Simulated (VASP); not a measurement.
# MnGa4 (Im-3m) in VASP: single point with PBEsol

Aim: the single point of MnGa4 with PBEsol.

All numbers are computed with VASP 6.6.1; they aren't measurements. Logs are shortened: lines on timing, memory, paths and dates and some standing lists are left out, and cuts for length are marked.

### 1 The cell of the first run

The structure is cubic, space group Im-3m (No. 229). The conventional cell has a = 5.544 Å, b = 5.544 Å, c = 5.544 Å, α = 90.00°, β = 90.00°, γ = 90.00°. Mn (site symmetry m-3m) has 8 Ga at 2.40 Å within 3.2 Å. Within 3.2 Å of Ga (site symmetry -3m) lie 2 Mn at 2.40 Å and 6 Ga at 2.77 Å.

### 2 Single point, PBEsol, collinear spin, ferromagnetic start

The input, INCAR:

```
PREC     = Accurate       # precision mode
ENCUT    = 500            # plane-wave cutoff, eV
EDIFF    = 1E-6           # SCF threshold, eV
ISMEAR   = -1             # smearing method
SIGMA    = 0.05           # smearing width, eV
LREAL    = False          # projectors in reciprocal space
LASPH    = True           # aspherical terms in the spheres
NELM     = 200            # most SCF steps
ALGO     = Normal         # electronic algorithm
ISIF     = 2              # what is computed and relaxed
LWAVE    = False          # write WAVECAR
LCHARG   = False          # write CHGCAR
ISPIN    = 2              # spin polarisation
MAGMOM   = 4 0 0 0 0      # initial moments
LORBIT   = 11             # projections on sites
LMAXMIX  = 4              # l up to which the mixer works
GGA      = PS             # functional
NBANDS   = 44             # bands
GGA_COMPAT= False
```

The input, KPOINTS:

```
Automatic mesh
0
Gamma
  6 6 6
```

The input, POSCAR:

```
MnGa4
1.0
   -2.7718640000      2.7718640000      2.7718640000
    2.7718640000     -2.7718640000      2.7718640000
    2.7718640000      2.7718640000     -2.7718640000
Mn Ga
1 4
Direct
    0.0000000000      0.0000000000      0.0000000000
    0.0000000000      0.0000000000      0.5000000000
    0.0000000000      0.5000000000      0.0000000000
    0.5000000000      0.0000000000      0.0000000000
    0.5000000000      0.5000000000      0.5000000000
```

Potentials or basis: VASP PAW PBE potentials, release 64 (Mn_pv, Ga_d).

Command:

```bash
$ cat potpaw_PBE.64/Mn_pv/POTCAR potpaw_PBE.64/Ga_d/POTCAR > POTCAR
$ mpirun -np 1 vasp_std > vasp.out
```

OUTCAR:

```text
PREC = Accurate
   ENCUT = 500
   EDIFF = 1E-6
   ISMEAR = -1
   LREAL = False
   LASPH = True
   NELM = 200
   ISIF = 2
   ISPIN = 2
   LORBIT = 11
   GGA = PS

 ion  position               nearest neighbor table
   1  0.000  0.000  0.000-   2 2.40   3 2.40   4 2.40   5 2.40   2 2.40   3 2.40   4 2.40   5 2.40

   2  0.000  0.000  0.500-   1 2.40   1 2.40   4 2.77   5 2.77   3 2.77   3 2.77   4 2.77   5 2.77

   3  0.000  0.500  0.000-   1 2.40   1 2.40   4 2.77   5 2.77   2 2.77   2 2.77   5 2.77   4 2.77

   4  0.500  0.000  0.000-   1 2.40   1 2.40   3 2.77   5 2.77   5 2.77   2 2.77   2 2.77   3 2.77

   5  0.500  0.500  0.500-   1 2.40   1 2.40   3 2.77   4 2.77   4 2.77   3 2.77   2 2.77   2 2.77

  LATTYP: Found a body centered cubic cell.
 ALAT       =     5.5437280000

  Lattice vectors:

 A1 = (  -2.7718640000,   2.7718640000,   2.7718640000)
 A2 = (   2.7718640000,  -2.7718640000,   2.7718640000)
 A3 = (   2.7718640000,   2.7718640000,  -2.7718640000)

Analysis of symmetry for initial positions (statically):
=====================================================================
 Subroutine PRICEL returns:
 Original cell was already a primitive cell.

 Routine SETGRP: Setting up the symmetry group for a
 body centered cubic supercell.

 Subroutine GETGRP returns: Found 48 space group operations
 (whereof 48 operations were pure point group operations)
 out of a pool of 48 trial point group operations.

The static configuration has the point symmetry O_h .

Analysis of symmetry for dynamics (positions and initial velocities):
=====================================================================
 Subroutine PRICEL returns:
 Original cell was already a primitive cell.

 Routine SETGRP: Setting up the symmetry group for a
 body centered cubic supercell.

 Subroutine GETGRP returns: Found 48 space group operations
 (whereof 48 operations were pure point group operations)
 out of a pool of 48 trial point group operations.

The dynamic configuration has the point symmetry O_h .

Analysis of structural, dynamic, and magnetic symmetry:
=====================================================================
 Subroutine PRICEL returns:
 Original cell was already a primitive cell.

 Routine SETGRP: Setting up the symmetry group for a
 body centered cubic supercell.

 Subroutine GETGRP returns: Found 48 space group operations
 (whereof 48 operations were pure point group operations)
 out of a pool of 48 trial point group operations.

The overall configuration has the point symmetry O_h .

 Subroutine INISYM returns: Found 48 space group operations
 (whereof 48 operations are pure point group operations),
 and found     1 'primitive' translations

----------------------------------------------------------------------------------------

                                     Primitive cell

  volume of cell :      85.1875

  direct lattice vectors                    reciprocal lattice vectors
    -2.771864000  2.771864000  2.771864000     0.000000000  0.180384030  0.180384030
     2.771864000 -2.771864000  2.771864000     0.180384030  0.000000000  0.180384030
     2.771864000  2.771864000 -2.771864000     0.180384030  0.180384030  0.000000000

  length of vectors
     4.801009280  4.801009280  4.801009280     0.255101542  0.255101542  0.255101542

  position of ions in fractional coordinates (direct lattice)
     0.000000000  0.000000000  0.000000000
     0.000000000  0.000000000  0.500000000
     0.000000000  0.500000000  0.000000000
     0.500000000  0.000000000  0.000000000
     0.500000000  0.500000000  0.500000000

  ion indices of the primitive-cell ions
   primitive index   ion index
                 1           1
                 2           2
                 3           3
                 4           4
                 5           5

----------------------------------------------------------------------------------------

 KPOINTS: Automatic mesh

Automatic generation of k-mesh.
 Grid dimensions read from file:
 generate k-points for:    6    6    6

 Generating k-lattice:

  Cartesian coordinates                     Fractional coordinates (reciprocal lattice)
     0.000000000  0.030064005  0.030064005     0.166666667  0.000000000  0.000000000
     0.030064005  0.000000000  0.030064005     0.000000000  0.166666667  0.000000000
     0.030064005  0.030064005  0.000000000     0.000000000  0.000000000  0.166666667

  Length of vectors
     0.042516924  0.042516924  0.042516924

  Shift w.r.t. Gamma in fractional coordinates (k-lattice)
     0.000000000  0.000000000  0.000000000

 Subroutine IBZKPT returns following result:
 ===========================================

 Found     16 irreducible k-points:

 Following reciprocal coordinates:
            Coordinates               Weight
  0.000000  0.000000  0.000000      1.000000
  0.166667  0.000000  0.000000     12.000000
  0.333333  0.000000  0.000000     12.000000
  0.500000  0.000000  0.000000      6.000000
  0.166667  0.166667  0.000000     24.000000
  0.333333  0.166667 -0.000000     48.000000
[... 8 lines left out ...]
  0.500000  0.500000  0.333333     12.000000
  0.500000  0.500000  0.500000      1.000000
   k-points           NKPTS =     16   k-points in BZ     NKDIM =     16   number of bands    NBANDS=     44
   number of dos      NEDOS =    301   number of ions     NIONS =      5
   total plane-waves  NPLWV =  46656
   dimension x,y,z NGX =    36 NGY =   36 NGZ =   36
   dimension x,y,z NGXF=    72 NGYF=   72 NGZF=   72
   ions per type =               1   4
   NGX,Y,Z   is equivalent  to a cutoff of  12.47, 12.47, 12.47 a.u.
   NGXF,Y,Z  is equivalent  to a cutoff of  24.93, 24.93, 24.93 a.u.
 SYSTEM =  unknown system
   PREC   = accura    normal or accurate (medium, high low for compatibility)
   ISTART =      0    job   : 0-new  1-cont  2-samecut
   ICHARG =      2    charge: 1-file 2-atom 10-const
   ISPIN  =      2    spin polarized calculation?
   LNONCOLLINEAR =      F non collinear calculations
   LSORBIT =      F    spin-orbit coupling
   LASPH  =      T    aspherical Exc in radial PAW
   ENCUT  =  500.0 eV  36.75 Ry    6.06 a.u.   8.75  8.75  8.75*2*pi/ulx,y,z
   NELM   =    200;   NELMIN=  2; NELMDL= -5     # of ELM steps
   EDIFF  = 0.1E-05   stopping-criterion for ELM
   LREAL  =      F    real-space projection
   EDIFFG = 0.1E-04   stopping-criterion for IOM
   NSW    =      0    number of steps for IOM
   IBRION =     -1    ionic relax: 0-MD 1-quasi-New 2-CG
   NFREE  =      0    steps in history (QN), initial steepest desc. (CG)
   ISIF   =      2    stress and relaxation
   ISYM   =      2    0-nonsym 1-usesym 2-fastsym
   POTIM  = 0.5000    time-step for ionic-motion
   TEBEG  =    0.0;   TEEND  =   0.0 temperature during run
   PSTRESS=    0.0 pullay stress
   NELECT =      65.0000    total number of electrons
   NUPDOWN=      -1.0000    fix difference up-down
   EMIN   =  10.00;   EMAX   =-10.00  energy-range for DOS
   EFERMI =   0.00;   METHOD = LEGACY
   ISMEAR =    -1;   SIGMA  =   0.05  broadening in eV -4-tet -1-fermi 0-gaus
   EFERMI_NEDOS =   21; number of points for ismear=-14 and -15
   IALGO  =     38    algorithm
   IMIX   =      4    mixing-type and parameters
     AMIX     =   0.40;   BMIX     =  1.00
     AMIX_MAG =   1.60;   BMIX_MAG =  1.00
  volume/ion in A,a.u.               =      17.04       114.97
  Fermi-wavevector in a.u.,A,eV,Ry     =   1.495962  2.826959 30.448529  2.237904
  Thomas-Fermi vector in A             =   2.608040
   LORBIT       =     11    0 simple, 1 ext, 2 COOP (PROOUT), +10 PAW based schemes
   GGA     = PS    functional components
   LHFCALC =     F    Hartree Fock is set to
   AEXX    =    0.0000 exact exchange contribution
   IVDW    =     0    specifies the selected vdW correction
   LEPSILON=     F    determine dielectric tensor
   LRPA    =     F    only Hartree local field effects (RPA)
 spin polarized calculation
  energy-cutoff  :      500.00
  volume of cell :       85.19
 maximum number of plane-waves:      2214
   NGX = 17   NGY = 17   NGZ = 17

 number of electron      64.9999957 magnetization       0.4489937

 Free energy of the ion-electron system (eV)
  ---------------------------------------------------
  ext. energy  EPLUGINS =         0.00000000
  ---------------------------------------------------
  free energy    TOTEN  =       -24.07616968 eV

  energy without entropy =      -24.06185827  energy(sigma->0) =      -24.06901398

 E-fermi :   6.1615     XC(G=0): -11.4511

 val. band max:        6.1172909521   @ k =   0.1667   0.0000   0.0000
 cond. band min:       6.1755594622   @ k =  -0.1667   0.1667   0.1667
 fundamental gap:      0.0582685101
 Fermi energy:         6.1614504555

 spin component 1

 k-point     1 :       0.0000    0.0000    0.0000
  band No.  band energies     occupation
      1     -41.9764      1.00000
      2     -41.9764      1.00000
      3     -41.9764      1.00000
      4      -9.1387      1.00000
      5      -9.1387      1.00000
      6      -9.0468      1.00000
[... 36 lines left out ...]
     43      13.7793      0.00000
     44      13.7793      0.00000

 k-point     2 :       0.1667    0.0000    0.0000
  band No.  band energies     occupation
      1     -41.9767      1.00000
      2     -41.9765      1.00000
      3     -41.9764      1.00000
      4      -9.1237      1.00000
      5      -9.1061      1.00000
      6      -9.0243      1.00000
[... 650 lines left out ...]
 k-point    16 :       0.5000    0.5000    0.5000
  band No.  band energies     occupation
      1     -41.9774      1.00000
      2     -41.9774      1.00000
      3     -41.9774      1.00000
      4      -9.0912      1.00000
      5      -9.0912      1.00000
      6      -9.0912      1.00000
[... 36 lines left out ...]
     43      17.3408      0.00000
     44      17.3408      0.00000
 Fermi energy:         6.1614504555

 spin component 2

 k-point     1 :       0.0000    0.0000    0.0000
  band No.  band energies     occupation
      1     -41.4001      1.00000
      2     -41.4001      1.00000
      3     -41.4001      1.00000
      4      -9.1439      1.00000
      5      -9.1439      1.00000
      6      -9.0507      1.00000
[... 36 lines left out ...]
     43      13.7626      0.00000
     44      13.7626      0.00000

 k-point     2 :       0.1667    0.0000    0.0000
  band No.  band energies     occupation
      1     -41.4004      1.00000
      2     -41.4003      1.00000
      3     -41.4001      1.00000
      4      -9.1289      1.00000
      5      -9.1111      1.00000
      6      -9.0285      1.00000
[... 650 lines left out ...]
 k-point    16 :       0.5000    0.5000    0.5000
  band No.  band energies     occupation
      1     -41.4012      1.00000
      2     -41.4012      1.00000
      3     -41.4012      1.00000
      4      -9.0971      1.00000
      5      -9.0971      1.00000
      6      -9.0971      1.00000
[... 36 lines left out ...]
     43      17.3115      0.00000
     44      17.3115      0.00000

------------------------ aborting loop because EDIFF is reached ----------------------------------------

  FORCE on cell =-STRESS in cart. coord.  units (eV):
  Direction    XX          YY          ZZ          XY          YZ          ZX
  --------------------------------------------------------------------------------------
  -------------------------------------------------------------------------------------
  Total       -0.9716938     -0.9716938     -0.9716938      0.0000000      0.0000000     -0.0000000
  in kB      -18.2752891    -18.2752891    -18.2752891      0.0000000      0.0000000     -0.0000000
  external PRESSURE =     -18.2752891 kB  Pullay stress =       0.0000000 kB

 VOLUME and BASIS-vectors are now :
 -----------------------------------------------------------------------------
  energy-cutoff  :      500.00
  volume of cell :       85.19
      direct lattice vectors                 reciprocal lattice vectors
    -2.771864000  2.771864000  2.771864000     0.000000000  0.180384030  0.180384030
     2.771864000 -2.771864000  2.771864000     0.180384030  0.000000000  0.180384030
     2.771864000  2.771864000 -2.771864000     0.180384030  0.180384030  0.000000000

 POSITION                                       TOTAL-FORCE (eV/Angst)
 -----------------------------------------------------------------------------------
      0.00000      0.00000      0.00000         0.000000     -0.000000      0.000000
      1.38593      1.38593     -1.38593        -0.000000     -0.000000     -0.000000
      1.38593     -1.38593      1.38593        -0.000000      0.000000      0.000000
     -1.38593      1.38593      1.38593         0.000000     -0.000000      0.000000
      1.38593      1.38593      1.38593        -0.000000      0.000000     -0.000000
 -----------------------------------------------------------------------------------
    total drift:                               -0.000000     -0.000000      0.000000

  FREE ENERGIE OF THE ION-ELECTRON SYSTEM (eV)
  ---------------------------------------------------
  free  energy   TOTEN  =       -24.0761696849 eV

  energy  without entropy=      -24.0618582670  energy(sigma->0) =      -24.06901398

 total charge

# of ion       s       p       d       tot
------------------------------------------
    1        0.337   6.362   5.328  12.027
    2        0.951   0.760   9.973  11.684
    3        0.951   0.760   9.973  11.684
    4        0.951   0.760   9.973  11.684
    5        0.951   0.760   9.973  11.684
--------------------------------------------------
tot          4.140   9.401  45.221  58.762

 magnetization (x)

# of ion       s       p       d       tot
------------------------------------------
    1        0.001   0.000   0.544   0.546
    2       -0.006  -0.013  -0.001  -0.021
    3       -0.006  -0.013  -0.001  -0.021
    4       -0.006  -0.013  -0.001  -0.021
    5       -0.006  -0.013  -0.001  -0.021
--------------------------------------------------
tot         -0.024  -0.051   0.539   0.463
```

Wall time 2.1 min (1 thread of Intel Xeon Platinum 8375C at 2.90GHz (Ice Lake), shared host); peak memory 0.27 GiB.

Results:

| Item | Value |
| --- | --- |
| Free energy | -24.0762 eV |
| Pressure | -1.8 GPa |
| Net moment | 0.45 μB per cell |
| Site moments | Mn +0.55; Ga -0.02 μB |
| Valence electrons inside the program's atomic spheres | Mn 12.03; Ga 11.68 |

Caveat: the PAW data sets were made with another functional, which shifts forces and pressure a little.
